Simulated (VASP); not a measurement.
# YMgAg (P-62m) in VASP: single point with r2SCAN

Aim: the single point of YMgAg with r2SCAN.

Everything below comes from runs of VASP 6.6.1. Logs are shortened: lines on timing, memory, paths and dates and some standing lists are left out, and cuts for length are marked.

## 1. The cell of the first run

The structure is hexagonal, space group P-62m (No. 189). The conventional cell has a = 7.709 Å, b = 7.709 Å, c = 4.106 Å, α = 90.00°, β = 90.00°, γ = 120.00°. Within 4.2 Å of Y (site symmetry m2m) lie 5 Ag at 3.10 to 3.18 Å and 6 Mg at 3.34 to 3.45 Å and 6 Y at 4.02 to 4.11 Å. Ag (site symmetry -6) has 3 Mg at 2.97 Å and 6 Y at 3.10 Å within 3.9 Å. Within 3.7 Å of Ag (site symmetry -62m) lie 6 Mg at 2.79 Å and 3 Y at 3.18 Å. Within 3.7 Å of Mg (site symmetry m2m) lie 4 Ag at 2.79 to 2.97 Å and 2 Mg at 3.27 Å and 6 Y at 3.34 to 3.45 Å.

## 2. Single point, r2SCAN

Input file POSCAR:

```
YMgAg
1.0
    3.8543695929      6.6759639661      0.0000000000
   -3.8543695929      6.6759639661      0.0000000000
    0.0000000000      0.0000000000      4.1057270913
Y Ag Mg
3 3 3
Direct
    0.5868407640      0.4131592360      0.5000000000
    0.4131592360      0.0000000000      0.5000000000
    0.0000000000      0.5868407640      0.5000000000
    0.3333333333      0.3333333333      0.0000000000
    0.6666666667      0.6666666667      0.0000000000
    0.0000000000      0.0000000000      0.5000000000
    0.2452745121      0.7547254879      0.0000000000
    0.7547254879      0.0000000000      0.0000000000
    0.0000000000      0.2452745121      0.0000000000
```

Input file INCAR.step1:

```
SYSTEM = YMgAg
PREC     = Accurate       ! precision mode
ENCUT    = 520            ! plane-wave cutoff, eV
ISMEAR   = -1             ! smearing method
SIGMA    = 0.0652         ! smearing width, eV
LREAL    = .False.        ! projectors in reciprocal space
LASPH    = .True.         ! aspherical terms in the spheres
NELM     = 100            ! most SCF steps
NBANDS   = 46             ! bands
GGA      = PE             ! functional
ALGO     = Normal         ! electronic algorithm
EDIFF    = 1E-4           ! SCF threshold, eV
LWAVE    = .True.         ! write WAVECAR
LCHARG   = .False.        ! write CHGCAR
```

Input file INCAR.step2:

```
SYSTEM = YMgAg
PREC     = Accurate       ! precision mode
ENCUT    = 520            ! plane-wave cutoff, eV
EDIFF    = 1E-6           ! SCF threshold, eV
ISMEAR   = -1             ! smearing method
SIGMA    = 0.0652         ! smearing width, eV
LREAL    = .False.        ! projectors in reciprocal space
LASPH    = .True.         ! aspherical terms in the spheres
NELM     = 100            ! most SCF steps
ALGO     = Normal         ! electronic algorithm
ISIF     = 2              ! what is computed and relaxed
LWAVE    = .False.        ! write WAVECAR
LCHARG   = .False.        ! write CHGCAR
METAGGA  = R2SCAN         ! meta-GGA
LMIXTAU  = .True.       
NBANDS   = 46             ! bands
ISTART   = 1
```

Input file KPOINTS:

```
Automatic mesh
0
Gamma
  5 5 8
  0 0 0
```

Potentials or basis: VASP PAW PBE potentials, release 64 (Y_sv, Ag, Mg).

Launch:

```bash
$ cat potpaw_PBE.64/Y_sv/POTCAR potpaw_PBE.64/Ag/POTCAR potpaw_PBE.64/Mg/POTCAR > POTCAR
$ cp INCAR.step1 INCAR
$ mpirun -np 1 vasp_std > vasp.out
$ cp INCAR.step2 INCAR
$ mpirun -np 1 vasp_std > vasp.out
```

OUTCAR:

```text
SYSTEM = YMgAg
   PREC = Accurate
   ENCUT = 520
   EDIFF = 1E-6
   ISMEAR = -1
   LREAL = .False.
   LASPH = .True.
   NELM = 100
   ISIF = 2
   METAGGA = R2SCAN
   ISTART = 1

 ion  position               nearest neighbor table
   1  0.587  0.413  0.500-   4 3.10   5 3.10   4 3.10   5 3.10   6 3.18   7 3.34   7 3.34   8 3.45
                             8 3.45   9 3.45   9 3.45   2 4.02   3 4.02   2 4.02   3 4.02
   2  0.413  0.000  0.500-   4 3.10   4 3.10   5 3.10   5 3.10   6 3.18   8 3.34   8 3.34   9 3.45
                             9 3.45   7 3.45   7 3.45   3 4.02   3 4.02   1 4.02   1 4.02
   3  0.000  0.587  0.500-   5 3.10   5 3.10   4 3.10   4 3.10   6 3.18   9 3.34   9 3.34   8 3.45
                             8 3.45   7 3.45   7 3.45   2 4.02   2 4.02   1 4.02   1 4.02
   4  0.333  0.333  0.000-   9 2.97   8 2.97   7 2.97   2 3.10   2 3.10   3 3.10   3 3.10   1 3.10
                             1 3.10
   5  0.667  0.667  0.000-   8 2.97   9 2.97   7 2.97   3 3.10   3 3.10   2 3.10   2 3.10   1 3.10
                             1 3.10
   6  0.000  0.000  0.500-   7 2.79   7 2.79   8 2.79   8 2.79   9 2.79   9 2.79   1 3.18   2 3.18
                             3 3.18
   7  0.245  0.755  0.000-   6 2.79   6 2.79   5 2.97   4 2.97   9 3.27   8 3.27   1 3.34   1 3.34
                             2 3.45   2 3.45   3 3.45   3 3.45
   8  0.755  0.000  0.000-   6 2.79   6 2.79   5 2.97   4 2.97   7 3.27   9 3.27   2 3.34   2 3.34
                             3 3.45   3 3.45   1 3.45   1 3.45
   9  0.000  0.245  0.000-   6 2.79   6 2.79   4 2.97   5 2.97   7 3.27   8 3.27   3 3.34   3 3.34
                             2 3.45   2 3.45   1 3.45   1 3.45

  LATTYP: Found a hexagonal cell.
 ALAT       =     7.7087391858
 C/A-ratio  =     0.5326068235

  Lattice vectors:

 A1 = (   3.8543695929,  -6.6759639661,   0.0000000000)
 A2 = (   3.8543695929,   6.6759639661,   0.0000000000)
 A3 = (   0.0000000000,   0.0000000000,   4.1057270913)

Analysis of symmetry for initial positions (statically):
=====================================================================
 Subroutine PRICEL returns:
 Original cell was already a primitive cell.

 Routine SETGRP: Setting up the symmetry group for a
 hexagonal supercell.

 Subroutine GETGRP returns: Found 12 space group operations
 (whereof 12 operations were pure point group operations)
 out of a pool of 24 trial point group operations.

The static configuration has the point symmetry D_3h.

Analysis of symmetry for dynamics (positions and initial velocities):
=====================================================================
 Subroutine PRICEL returns:
 Original cell was already a primitive cell.

 Routine SETGRP: Setting up the symmetry group for a
 hexagonal supercell.

 Subroutine GETGRP returns: Found 12 space group operations
 (whereof 12 operations were pure point group operations)
 out of a pool of 24 trial point group operations.

The dynamic configuration has the point symmetry D_3h.

 Subroutine INISYM returns: Found 12 space group operations
 (whereof 12 operations are pure point group operations),
 and found     1 'primitive' translations

----------------------------------------------------------------------------------------

                                     Primitive cell

  volume of cell :     211.2941

  direct lattice vectors                    reciprocal lattice vectors
     3.854369593  6.675963966  0.000000000     0.129722900  0.074895551  0.000000000
    -3.854369593  6.675963966  0.000000000    -0.129722900  0.074895551  0.000000000
     0.000000000  0.000000000  4.105727091     0.000000000  0.000000000  0.243562219

  length of vectors
     7.708739186  7.708739186  4.105727091     0.149791102  0.149791102  0.243562219

  position of ions in fractional coordinates (direct lattice)
     0.586840764  0.413159236  0.500000000
     0.413159236  0.000000000  0.500000000
     0.000000000  0.586840764  0.500000000
     0.333333333  0.333333333  0.000000000
     0.666666667  0.666666667  0.000000000
     0.000000000  0.000000000  0.500000000
     0.245274512  0.754725488  0.000000000
     0.754725488  0.000000000  0.000000000
     0.000000000  0.245274512  0.000000000

  ion indices of the primitive-cell ions
   primitive index   ion index
                 1           1
                 2           2
                 3           3
                 4           4
                 5           5
                 6           6
                 7           7
                 8           8
                 9           9

----------------------------------------------------------------------------------------

 KPOINTS: Automatic mesh

Automatic generation of k-mesh.
 Grid dimensions read from file:
 generate k-points for:    5    5    8

 Generating k-lattice:

  Cartesian coordinates                     Fractional coordinates (reciprocal lattice)
     0.025944580  0.014979110  0.000000000     0.200000000  0.000000000  0.000000000
    -0.025944580  0.014979110  0.000000000     0.000000000  0.200000000  0.000000000
     0.000000000  0.000000000  0.030445277     0.000000000  0.000000000  0.125000000

  Length of vectors
     0.029958220  0.029958220  0.030445277

  Shift w.r.t. Gamma in fractional coordinates (k-lattice)
     0.000000000  0.000000000  0.000000000

 Subroutine IBZKPT returns following result:
 ===========================================

 Found     25 irreducible k-points:

 Following reciprocal coordinates:
            Coordinates               Weight
  0.000000  0.000000  0.000000      1.000000
  0.200000  0.000000  0.000000      6.000000
  0.400000 -0.000000  0.000000      6.000000
  0.400000  0.200000  0.000000      6.000000
 -0.400000  0.200000  0.000000      6.000000
  0.000000  0.000000  0.125000      2.000000
[... 16 lines left out ...]
  0.400000 -0.000000  0.500000      6.000000
  0.400000  0.200000  0.500000      6.000000
   k-points           NKPTS =     25   k-points in BZ     NKDIM =     25   number of bands    NBANDS=     46
   number of dos      NEDOS =    301   number of ions     NIONS =      9
   total plane-waves  NPLWV = 115200
   dimension x,y,z NGX =    60 NGY =   60 NGZ =   32
   dimension x,y,z NGXF=   120 NGYF=  120 NGZF=   64
   ions per type =               3   3   3
   NGX,Y,Z   is equivalent  to a cutoff of  12.94, 12.94, 12.96 a.u.
   NGXF,Y,Z  is equivalent  to a cutoff of  25.88, 25.88, 25.91 a.u.
 SYSTEM =  YMgAg
   PREC   = accura    normal or accurate (medium, high low for compatibility)
   ISTART =      1    job   : 0-new  1-cont  2-samecut
   ICHARG =      0    charge: 1-file 2-atom 10-const
   ISPIN  =      1    spin polarized calculation?
   LNONCOLLINEAR =      F non collinear calculations
   LSORBIT =      F    spin-orbit coupling
   LASPH  =      T    aspherical Exc in radial PAW
   ENCUT  =  520.0 eV  38.22 Ry    6.18 a.u.  14.33 14.33  7.63*2*pi/ulx,y,z
   NELM   =    100;   NELMIN=  2; NELMDL=  0     # of ELM steps
   EDIFF  = 0.1E-05   stopping-criterion for ELM
   LREAL  =      F    real-space projection
   EDIFFG = 0.1E-04   stopping-criterion for IOM
   NSW    =      0    number of steps for IOM
   IBRION =     -1    ionic relax: 0-MD 1-quasi-New 2-CG
   NFREE  =      0    steps in history (QN), initial steepest desc. (CG)
   ISIF   =      2    stress and relaxation
   ISYM   =      2    0-nonsym 1-usesym 2-fastsym
   POTIM  = 0.5000    time-step for ionic-motion
   TEBEG  =    0.0;   TEEND  =   0.0 temperature during run
   PSTRESS=    0.0 pullay stress
   NELECT =      72.0000    total number of electrons
   NUPDOWN=      -1.0000    fix difference up-down
   EMIN   =  10.00;   EMAX   =-10.00  energy-range for DOS
   EFERMI =   0.00;   METHOD = LEGACY
   ISMEAR =    -1;   SIGMA  =   0.07  broadening in eV -4-tet -1-fermi 0-gaus
   EFERMI_NEDOS =   21; number of points for ismear=-14 and -15
   IALGO  =     38    algorithm
   IMIX   =      4    mixing-type and parameters
     AMIX     =   0.40;   BMIX     =  1.00
     AMIX_MAG =   1.60;   BMIX_MAG =  1.00
  volume/ion in A,a.u.               =      23.48       158.43
  Fermi-wavevector in a.u.,A,eV,Ry     =   1.143466  2.160837 17.789809  1.307514
  Thomas-Fermi vector in A             =   2.280161
   LORBIT       =      0    0 simple, 1 ext, 2 COOP (PROOUT), +10 PAW based schemes
   METAGGA = R2SCAN    functional components
   LHFCALC =     F    Hartree Fock is set to
   AEXX    =    0.0000 exact exchange contribution
   IVDW    =     0    specifies the selected vdW correction
   LEPSILON=     F    determine dielectric tensor
   LRPA    =     F    only Hartree local field effects (RPA)
 non-spin polarized calculation
  energy-cutoff  :      520.00
  volume of cell :      211.29
 maximum number of plane-waves:      5717
 NGX is ok and might be reduce to    60
   NGX = 29   NGY = 29   NGZ = 15

 number of electron      72.0000006 magnetization

 Free energy of the ion-electron system (eV)
  ---------------------------------------------------
  ext. energy  EPLUGINS =         0.00000000
  ---------------------------------------------------
  free energy    TOTEN  =      -140.14833620 eV

  energy without entropy =     -140.05486849  energy(sigma->0) =     -140.10160235

 E-fermi :   4.4312     XC(G=0): -10.6420

 val. band max:        4.4092890382   @ k =  -0.4000   0.2000   0.2500
 cond. band min:       4.4585684385   @ k =  -0.4000   0.2000   0.1250
 fundamental gap:      0.0492794003
 Fermi energy:         4.4312267652

 k-point     1 :       0.0000    0.0000    0.0000
  band No.  band energies     occupation
      1     -40.2067      2.00000
      2     -40.1988      2.00000
      3     -40.1988      2.00000
      4     -19.5772      2.00000
      5     -19.5513      2.00000
      6     -19.5513      2.00000
[... 38 lines left out ...]
     45       7.1282      0.00000
     46       7.4762      0.00000

 k-point     2 :       0.2000    0.0000    0.0000
  band No.  band energies     occupation
      1     -40.2061      2.00000
      2     -40.1994      2.00000
      3     -40.1988      2.00000
      4     -19.5747      2.00000
      5     -19.5506      2.00000
      6     -19.5394      2.00000
[... 38 lines left out ...]
     45       7.2295      0.00000
     46       7.5540      0.00000

 k-point     3 :       0.4000   -0.0000    0.0000
  band No.  band energies     occupation
      1     -40.2045      2.00000
      2     -40.2010      2.00000
      3     -40.1988      2.00000
      4     -19.5690      2.00000
      5     -19.5429      2.00000
      6     -19.5241      2.00000
[... 1018 lines left out ...]
     45       6.8800      0.00000
     46       7.2594      0.00000

 k-point    24 :       0.4000    0.2000    0.5000
  band No.  band energies     occupation
      1     -40.2007      2.00000
      2     -40.1967      2.00000
      3     -40.1951      2.00000
      4     -19.5735      2.00000
      5     -19.5612      2.00000
      6     -19.5562      2.00000
[... 38 lines left out ...]
     45       6.7715      0.00000
     46       7.2338      0.00000

 [... further k-points ...]

------------------------ aborting loop because EDIFF is reached ----------------------------------------

  FORCE on cell =-STRESS in cart. coord.  units (eV):
  Direction    XX          YY          ZZ          XY          YZ          ZX
  --------------------------------------------------------------------------------------
  -------------------------------------------------------------------------------------
  Total       -0.1728651     -0.1728651     -0.1724596      0.0000000      0.0000000      0.0000000
  in kB       -1.3107821     -1.3107821     -1.3077074      0.0000000      0.0000000      0.0000000
  external PRESSURE =      -1.3097572 kB  Pullay stress =       0.0000000 kB

 VOLUME and BASIS-vectors are now :
 -----------------------------------------------------------------------------
  energy-cutoff  :      520.00
  volume of cell :      211.29
      direct lattice vectors                 reciprocal lattice vectors
     3.854369593  6.675963966  0.000000000     0.129722900  0.074895551  0.000000000
    -3.854369593  6.675963966  0.000000000    -0.129722900  0.074895551  0.000000000
     0.000000000  0.000000000  4.105727091     0.000000000  0.000000000  0.243562219

 POSITION                                       TOTAL-FORCE (eV/Angst)
 -----------------------------------------------------------------------------------
      0.66943      6.67596      2.05286         0.001565     -0.000000      0.000000
      1.59247      2.75824      2.05286        -0.000782     -0.001355     -0.000000
     -2.26190      3.91773      2.05286        -0.000782      0.001355     -0.000000
      0.00000      4.45064      0.00000        -0.000000     -0.000000      0.000000
      0.00000      8.90129      0.00000        -0.000000     -0.000000      0.000000
      0.00000      0.00000      2.05286        -0.000000     -0.000000      0.000000
     -1.96361      6.67596      0.00000        -0.004533     -0.000000     -0.000000
      2.90899      5.03852      0.00000         0.002266      0.003925      0.000000
     -0.94538      1.63744      0.00000         0.002266     -0.003925      0.000000
 -----------------------------------------------------------------------------------
    total drift:                                0.000028      0.000000      0.000000

  FREE ENERGIE OF THE ION-ELECTRON SYSTEM (eV)
  ---------------------------------------------------
  free  energy   TOTEN  =      -140.1483362012 eV

  energy  without entropy=     -140.0548684902  energy(sigma->0) =     -140.10160235
```

Wall time 9.8 min (1 thread of Intel Xeon Platinum 8559C (Emerald Rapids), shared host); peak memory 0.52 GiB.

What came out:

```
Free energy            : -140.1483 eV
Pressure               : -0.1 GPa
Largest force          : 0.005 eV/Å
Band gap on the k mesh : zero (bands 36 and 37 overlap by 1.25 eV)
```

Forces on the atoms (eV/Å):
```
Y    0.002  0.000  0.000
Y   -0.001 -0.001  0.000
Y   -0.001  0.001  0.000
Ag   0.000  0.000  0.000
Ag   0.000  0.000  0.000
Ag   0.000  0.000  0.000
Mg  -0.005  0.000  0.000
Mg   0.002  0.004  0.000
Mg   0.002 -0.004  0.000
```

Caveat: the PAW data sets were made with another functional, which shifts forces and pressure a little.

The gap in the log of VASP goes by the Fermi energy; the results here count the filled bands.